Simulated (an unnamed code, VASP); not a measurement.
# CaF2 (Fluorite) in two plane-wave programs

One calculation is typed for both programs; each brings its own data sets and cutoff. How far apart do they land? The cell is taken from a series of runs on this material, whose earlier steps may have relaxed or scaled it; both programs get it as it stands.

Calculated with the unnamed code; plane waves, with VASP 6.6.1 beside it; single point at PBE.

## (1) The structure

The structure is cubic, space group Fm-3m (No. 225). The conventional cell has a = 5.462 Å, b = 5.462 Å, c = 5.462 Å, α = 90.00°, β = 90.00°, γ = 90.00°. Nearest to Ca lie 8 F at 2.37 Å. F has 4 Ca at 2.37 Å nearest. Farther neighbours and most contacts between anions are not listed.

Coordinates:

```cif
data_structure
_symmetry_space_group_name_H-M 'Fm-3m'
_symmetry_Int_Tables_number 225
_cell_length_a 5.4620
_cell_length_b 5.4620
_cell_length_c 5.4620
_cell_angle_alpha 90.000
_cell_angle_beta 90.000
_cell_angle_gamma 90.000
_cell_volume 162.95
loop_
_atom_site_label
_atom_site_type_symbol
_atom_site_symmetry_multiplicity
_atom_site_Wyckoff_symbol
_atom_site_fract_x
_atom_site_fract_y
_atom_site_fract_z
_atom_site_occupancy
Ca1 Ca 4 a 0.00000 0.00000 0.00000 1
F1 F 8 c 0.25000 0.25000 0.75000 1
```

## (2) the unnamed code: single point, PBE

The unnamed code runs on its default PAW (the set named soft_2) files.

A single point gives forces, pressure and levels at one fixed geometry, so differences don't come from the geometry; what else differs is listed under the comparison.

The input, input.yaml:

```yaml
crystal:
  lattice:
    - [0.0, 2.731, 2.731]
    - [2.731, 0.0, 2.731]
    - [2.731, 2.731, 0.0]
  atoms:
    - { symbol: Ca, position: [0.0, 0.0, 0.0] }
    - { symbol: F, position: [0.75, 0.75, 0.75] }
    - { symbol: F, position: [0.25, 0.25, 0.25] }
hamiltonian:
  xc: pbe
  pseudopotentials: { kind: paw }
kpoints:
  mp_grid: { grid: [6, 6, 6] }
  band_path:
    path:
      - [0.0, 0.0, 0.0]
      - [0.18182, 0.0, 0.18182]
      - [0.36364, 0.0, 0.36364]
      - [0.5, 0.0, 0.5]
      - [0.5, 0.09091, 0.59091]
      - [0.5, 0.18182, 0.68182]
      - [0.5, 0.25, 0.75]
      - [0.45455, 0.29545, 0.75]
      - [0.40909, 0.34091, 0.75]
      - [0.375, 0.375, 0.75]
      - [0.20455, 0.20455, 0.40909]
      - [0.06818, 0.06818, 0.13636]
      - [0.04545, 0.04545, 0.04545]
      - [0.22727, 0.22727, 0.22727]
      - [0.40909, 0.40909, 0.40909]
      - [0.51136, 0.47727, 0.51136]
      - [0.55682, 0.38636, 0.55682]
      - [0.60227, 0.29545, 0.60227]
      - [0.61364, 0.25, 0.63636]
      - [0.56818, 0.25, 0.68182]
      - [0.51136, 0.25, 0.73864]
      - [0.5, 0.29545, 0.70455]
      - [0.5, 0.38636, 0.61364]
      - [0.5, 0.47727, 0.52273]
      - [0.47727, 0.47727, 0.54545]
      - [0.43182, 0.43182, 0.63636]
      - [0.38636, 0.38636, 0.72727]
      - [0.60227, 0.20455, 0.60227]
      - [0.55682, 0.11364, 0.55682]
      - [0.5, 0.0, 0.5]
    npoints: 1
scf:
  occupations: { method: gaussian, width: 0.01 }
  n_extra_bands: 7
output:
  forces: true
  stress: true
  eigenvalues: true
  write_density: true
  write_potential: true
  elf: true
  volumetric_format: npy
```

The run is started by

```sh
> dft run input.yaml --threads 2 --pin off --max-ram 4608MiB --backend cpu --events-out ev --progress --plain --runs-dir out
```

Numbers of over 12 decimals in the logs are rounded to 6 here.

Log:

```text
scf.n_extra_bands = 7 over 12 filled bands (N_el = 24.0): the run solves 19 bands
Engine: dft, aarch64-unknown-linux-gnu
Pseudopotentials: kind: paw
Pseudopotential: Ca, paw, valence charge 10, recommended cutoff 420 eV (normal), Ca.paw
Pseudopotential: F, paw, valence charge 7, recommended cutoff 420 eV (normal), F.paw
Functional definition: PBE
  parameter kappa = 0.804
  parameter beta = 0.066725
  exchange = pbe_x(kappa = kappa, mu = beta*pi^2/3)
  correlation = pbe_c(beta = beta)
Crystal: 3 atoms, lattice volume = 40.738 Å³
Basis set: ecut = 420 eV, 821 PW (Γ), exchange–correlation on 54×54×54 points (8 copies of the dense FFT grid, shifted against one another)
Bands: 19, of which v1, the nominal top of the filled ones, is band 12 counted from 1 (11 counted from 0)
Symmetry: 48 space group operations
Space group: Fm-3m (ITA 225), of the structure as read, at distance tolerance 3.4e-5 Å
k-points: 16 of 216
Non-local potential: Ca, projectors of the file, l = 0: 3, l = 1: 2, l = 2: 2
Non-local potential: F, projectors of the file, l = 0: 2, l = 1: 2, l = 2: 1
PAW form: soft (Blöchl's): semilocal exchange-correlation on the pseudo side does not see the compensation charge
PAW one-centre angular grid: Ca, 110 points (default); XC on 64 Gauss nodes
PAW one-centre angular grid: F, 110 points (default); XC on 64 Gauss nodes
Initial density: superposition of atomic densities (neutral atoms: chi_scale 0, normalization atom), corrected by the library's trained network
Initial wavefunctions: pseudopotential atomic-orbital guess
Functional: x = pbe(κ = 0.804, μ = 0.219515), c = pbe(β = 0.066725)
SCF iter   1: F=—  HF=-3439.803403 eV  |F-HF|=—  |Δ(HF+E_count)|=         —  Δρ=1.09e-3  dr2=3.48e-4  ethr=1.77e-3  ⟨swp⟩=7.2  Hψ=1838  notcnv=0
preconditioner: auto → none  [insulator: Δε(μ)=7.307 eV  Ē_g=19.753 eV  σ=0.010 eV  W_gap=1.00  n_scr=14 (ndim 8)  ℏωp=27.3 eV  f_vac=0.118  D(μ)=0.00/eV (n_scr^D=0)  ε∞_Penn≈2.9]
SCF iter   2: F=—  HF=-3439.803842 eV  |F-HF|=—  |Δ(HF+E_count)|=   4.39e-4  Δρ=1.49e-3  dr2=6.61e-4  ethr=1.45e-6  ⟨swp⟩=2.0  Hψ=710  notcnv=0  defer=20
SCF iter   3: F=—  HF=-3439.803699 eV  |F-HF|=—  |Δ(HF+E_count)|=   1.42e-4  Δρ=5.06e-4  dr2=8.80e-5  ethr=1.45e-6  ⟨swp⟩=2.1  Hψ=483  notcnv=0  defer=20
SCF iter   4: F=—  HF=-3439.803459 eV  |F-HF|=—  |Δ(HF+E_count)|=   2.40e-4  Δρ=1.27e-4  dr2=5.51e-6  ethr=3.67e-7  ⟨swp⟩=2.2  Hψ=496  notcnv=0  defer=20
iter 5 did not close the SCF: its close was put off for the readings that it lacked (scf_convergence_deferred on its scf_iter line)
SCF iter   5: F=-3439.803463 eV  HF=-3439.803463 eV  |F-HF|=2.60e-8  |Δ(HF+E_count)|=   3.53e-6  Δρ=1.23e-5  dr2=4.85e-8  ethr=2.29e-8  ⟨swp⟩=2.0  Hψ=384  notcnv=0  defer=20
SCF iter   6: F=-3439.803463 eV  HF=-3439.803463 eV  |F-HF|=1.60e-8  |Δ(HF+E_count)|=   5.90e-9  Δρ=7.49e-6  dr2=2.02e-8  ethr=2.02e-10  ⟨swp⟩=8.9  Hψ=1829  notcnv=0
SCF 1 converged in 6 iterations: F = -3439.803463 eV  dr2 = 2.02e-8
  greatest PAW one-centre occupation: 0.995 electrons in one spin orbital (limit 2), on the Ca atom at site 0 (counted from 0), in its partial waves of l = 0
NSCF: frozen V_eff on 30 k-points
SCF converged after 6 iterations
Free energy (F): -3439.803463 eV
Harris-Foulkes:  -3439.803463 eV  (|F-HF|=1.60e-8)
Internal energy: -3439.803463 eV  (E = F + TS)
E sigma→0 (E₀):  -3439.803463 eV
Fermi energy:    6.976934 eV
--- Per-component energies (eV) ---
  E_band       = -186.472107
  E_kinetic    = 694.017295
  E_local      = -1788.704051  (includes V_loc(G=0)·N_el)
  E_nonlocal   = 210.139418
  E_hartree    = 636.783590
  E_xc         = -299.059671
  E_vxc        = -378.627503  (∫ρ·V_xc dr)
  E_paw        = -1259.593788  (= ΣΔE_a)
  E_vpaw       = -196.872182  (= ΣTr[D̂ρ^β])
  E_aug_tail   = 0.004108  (compensation charges beyond the density's cutoff)
  E_ewald      = -1633.390363
  E_smearing   = -0.000000  (= −TS)
  E_closure    = 0.000000  (closes the sum)
  Σ components = -3439.803463   (vs F -3439.803463, Δ=0.00e0)
--- Forces (eV/Å), atoms counted from 1 ---
  atom   1  Ca    -0.00000000     0.00000000     0.00000000
  atom   2  F     -0.00000000    -0.00000000    -0.00000000
  atom   3  F     -0.00000000    -0.00000000     0.00000000
  max |Σ_I F_I| component: 8.10e-18 eV/Å
--- Stress (GPa, compression-positive) ---
        2.205881       0.000000       0.000000
       -0.000000       2.205881       0.000000
        0.000000       0.000000       2.205881
  P = ⅓ Tr σ = 2.2059 GPa (22.059 kbar)
--- Band table (eV; the first three rows and the last of 16) ---
  k-point 0: bands = [... 8 lower, 1.2230, 3.0720, 3.0720, 3.0720, 10.6272, 12.4973, 12.4973, 14.5514, ... 3 higher]
  k-point 1: bands = [... 8 lower, 1.4388, 2.7735, 2.9489, 2.9489, 11.3000, 12.5525, 12.5525, 14.3142, ... 3 higher]
  k-point 2: bands = [... 8 lower, 1.8555, 2.2845, 2.6733, 2.6733, 12.5037, 12.6602, 12.6602, 14.1250, ... 3 higher]
  k-point 15: bands = [... 8 lower, 1.9754, 2.6161, 3.0227, 3.2650, 11.6802, 13.0259, 13.1743, 13.5996, ... 3 higher]
```

Wall time 1.6 s (2 threads of Arm Neoverse N1, shared host); peak memory 0.27 GiB.

The column dr2 measures how far the density is from self-consistency, as an energy; F and HF (Harris–Foulkes) agree once it is small.

## (3) VASP: single point, PBE

The same cell, functional, mesh and smearing now go to VASP, with its own data sets and cutoff.

Lines of VASP's logs that name or quote its potential files are left out.

The input, INCAR:

```
SYSTEM = CaF2
PREC = Accurate
ENCUT = 1240
EDIFF = 1E-06
NELM = 100
ISMEAR = 0
SIGMA = 0.01
LREAL = .FALSE.
ALGO = Normal
GGA = PE
NBANDS = 18
LORBIT = 11
LWAVE = .FALSE.
LCHARG = .FALSE.
KPAR = 2
ISIF = 2
```

The input, POSCAR:

```
CaF2
1.0
    0.0000000000      2.7310000000      2.7310000000
    2.7310000000      0.0000000000      2.7310000000
    2.7310000000      2.7310000000      0.0000000000
Ca F
1 2
Direct
    0.0000000000      0.0000000000      0.0000000000
    0.7500000000      0.7500000000      0.7500000000
    0.2500000000      0.2500000000      0.2500000000
```

The input, KPOINTS:

```
Automatic mesh
0
Gamma
6 6 6
0 0 0
```

Potentials, in the order of the species: Ca_sv and F_h (PBE family, release 64).

The run is started by

```sh
> mpirun -np 2 vasp_std
```

Log:

```text
[banner, memory and clock lines left out]
running    2 mpi-ranks, on    1 nodes
 distrk:  each k-point on    1 cores,    2 groups
 distr:  one band on    1 cores,    1 groups

 POSCAR found type information on POSCAR CaF
 POSCAR found :  2 types and       3 ions
 LDA part: xc-table for (Slater+PW92), standard interpolation
 POSCAR, INCAR and KPOINTS ok, starting setup
 FFT: planning ... GRIDC
 FFT: planning ... GRID_SOFT
 FFT: planning ... GRID
 WAVECAR not read
 entering main loop
       N       E                     dE             d eps       ncg     rms          rms(c)
DAV:   1     0.362617888998E+03    0.36262E+03   -0.21926E+04   576   0.264E+03
DAV:   2     0.277281164203E+02   -0.33489E+03   -0.32402E+03   722   0.504E+02
DAV:   3    -0.171481646911E+02   -0.44876E+02   -0.43921E+02   658   0.162E+02
DAV:   4    -0.186052732502E+02   -0.14571E+01   -0.14553E+01   892   0.285E+01
DAV:   5    -0.186297786021E+02   -0.24505E-01   -0.24500E-01   758   0.324E+00    0.815E+00
DAV:   6    -0.173217574607E+02    0.13080E+01   -0.58589E+00   702   0.176E+01    0.327E+00
DAV:   7    -0.173230396949E+02   -0.12822E-02   -0.18827E-01   668   0.440E+00    0.182E+00
DAV:   8    -0.173400224422E+02   -0.16983E-01   -0.47883E-02   724   0.280E+00    0.240E-01
DAV:   9    -0.173436472230E+02   -0.36248E-02   -0.90338E-03   792   0.695E-01    0.150E-01
DAV:  10    -0.173443840230E+02   -0.73680E-03   -0.15667E-03   636   0.350E-01    0.256E-02
DAV:  11    -0.173444093256E+02   -0.25303E-04   -0.82251E-05   790   0.818E-02    0.129E-02
DAV:  12    -0.173444186326E+02   -0.93070E-05   -0.18885E-05   682   0.378E-02    0.565E-03
DAV:  13    -0.173444182546E+02    0.37799E-06   -0.57030E-06   778   0.197E-02
   1 F= -.17344418E+02 E0= -.17344418E+02  d E =-.843215E-24
```

Parts of OUTCAR (step 3):

```text
ion  position               nearest neighbor table
   1  0.000  0.000  0.000-
   2  0.750  0.750  0.750-
   3  0.250  0.250  0.250-

  LATTYP: Found a face centered cubic cell.
 ALAT       =     5.4620000000

 Subroutine GETGRP returns: Found 48 space group operations
 (whereof 48 operations were pure point group operations)

The static configuration has the point symmetry O_h .

 Found     16 irreducible k-points:

   k-points           NKPTS =     16   k-points in BZ     NKDIM =     16   number of bands    NBANDS=     18

   dimension x,y,z NGX =    48 NGY =   48 NGZ =   48
   dimension x,y,z NGXF=    96 NGYF=   96 NGZF=   96

   ENCUT  = 1240.0 eV  91.14 Ry    9.55 a.u.  11.09 11.09 11.09*2*pi/ulx,y,z

   NELECT =      24.0000    total number of electrons

 k-points in reciprocal lattice and weights: Automatic mesh
   0.00000000  0.00000000  0.00000000       0.005
   0.16666667  0.00000000  0.00000000       0.037
   0.33333333  0.00000000  0.00000000       0.037
   0.50000000  0.00000000  0.00000000       0.019
   0.16666667  0.16666667  0.00000000       0.028
   0.33333333  0.16666667  0.00000000       0.111
   0.50000000  0.16666667  0.00000000       0.111
  -0.33333333  0.16666667  0.00000000       0.111
  -0.16666667  0.16666667  0.00000000       0.056
[...]
-0.33333333  0.33333333  0.16666667       0.111
  -0.33333333  0.50000000  0.16666667       0.056

 average (electrostatic) potential at core
       1 -45.3998       2-131.2264       3-131.2264

 E-fermi :  -0.4791

 k-point     1 :       0.0000    0.0000    0.0000
  band No.  band energies     occupation
    ...
      8      -2.6549      2.00000
      9      -2.6549      2.00000
     10      -0.8029      2.00000
     11      -0.8029      2.00000
     12      -0.8029      2.00000
     13       6.7366      0.00000
     14       8.6244      0.00000
     15       8.6244      0.00000
     16      10.6842      0.00000
     17      10.6842      0.00000
    ...

 k-point     2 :       0.1667    0.0000    0.0000
  band No.  band energies     occupation
    ...
      8      -2.5331      2.00000
      9      -2.4383      2.00000
     10      -1.1019      2.00000
     11      -0.9257      2.00000
     12      -0.9257      2.00000
     13       7.4104      0.00000
     14       8.6799      0.00000
     15       8.6799      0.00000
     16      10.4461      0.00000
     17      10.6163      0.00000
    ...

 k-point     3 :       0.3333    0.0000    0.0000
  band No.  band energies     occupation
    ...
      8      -2.2491      2.00000
      9      -2.0193      2.00000
     10      -1.5927      2.00000
     11      -1.2007      2.00000
     12      -1.2007      2.00000
     13       8.6205      0.00000
     14       8.7880      0.00000
     15       8.7880      0.00000
     16      10.2529      0.00000
     17      10.4808      0.00000
    ...

  Total        0.5767872      0.5767872      0.5767872      0.0000000     -0.0000000      0.0000000
  in kB       22.6845974     22.6845974     22.6845974      0.0000000     -0.0000000      0.0000000
  external PRESSURE =      22.6845974 kB  Pullay stress =       0.0000000 kB

  energy-cutoff  :     1240.00
  volume of cell :       40.74
      direct lattice vectors                 reciprocal lattice vectors
     0.000000000  2.731000000  2.731000000    -0.183083120  0.183083120  0.183083120
     2.731000000  0.000000000  2.731000000     0.183083120 -0.183083120  0.183083120
     2.731000000  2.731000000  0.000000000     0.183083120  0.183083120 -0.183083120

 POSITION                                       TOTAL-FORCE (eV/Angst)
 -----------------------------------------------------------------------------------
      0.00000      0.00000      0.00000         0.000000     -0.000000      0.000000
      4.09650      4.09650      4.09650        -0.000000     -0.000000      0.000000
      1.36550      1.36550      1.36550         0.000000      0.000000     -0.000000
 -----------------------------------------------------------------------------------
    total drift:                               -0.000000     -0.000000      0.000000

  FREE ENERGIE OF THE ION-ELECTRON SYSTEM (eV)
  ---------------------------------------------------
  free  energy   TOTEN  =       -17.3444182546 eV

  energy  without entropy=      -17.3444182546  energy(sigma->0) =      -17.34441825

 total charge
# of ion       s       p       d       tot
------------------------------------------
    1        2.021   5.870   0.216   8.106
    2        1.286   3.224   0.000   4.510
    3        1.286   3.224   0.000   4.510
--------------------------------------------------
tot          4.593  12.317   0.216  17.126

[... 3 further parts left out ...]
```

The run ends at a pressure of 2.27 GPa.

## (4) Comparison

Known differences besides the PAW data sets themselves: the cutoff is 420 eV in the unnamed code and 1240 eV in VASP; VASP leaves aspherical gradient terms in its spheres out (LASPH is not set), the unnamed code keeps them. Total energies have different zeros and are not compared.

The two programs side by side:

```
              quantity  unnamed  VASP  difference
        pressure (GPa)    2.21   2.27       -0.06
gap on the k mesh (eV)   7.301  7.284      +0.017
```

The unnamed code's pressure holds a Pulay correction of 0.57 GPa; VASP's holds none.

## (5) Results

```yaml
difference_in_gap_on_the_k_mesh_single_point_pbe: 0.017 eV
```

**Reading.** The difference in gap on the k mesh is 0.017 eV (single point, PBE), within the 0.08 eV picked in this series as the mark of a large difference. Differences of this kind measure data sets and numerical settings, not the functional's error against experiment.

[Lines on the potential files, build, host, timing and source positions are cut from VASP's logs without a mark.]

[Logs are printed without paths, hosts, clocks, repeated set-up lines and the standing remarks that a program may print on its own settings, such as how far it seeks lower states.]

[Hosts, paths, dates, database ids (printed as entryN), source tags and the programs' standing remarks are cut or masked in the printed files.]
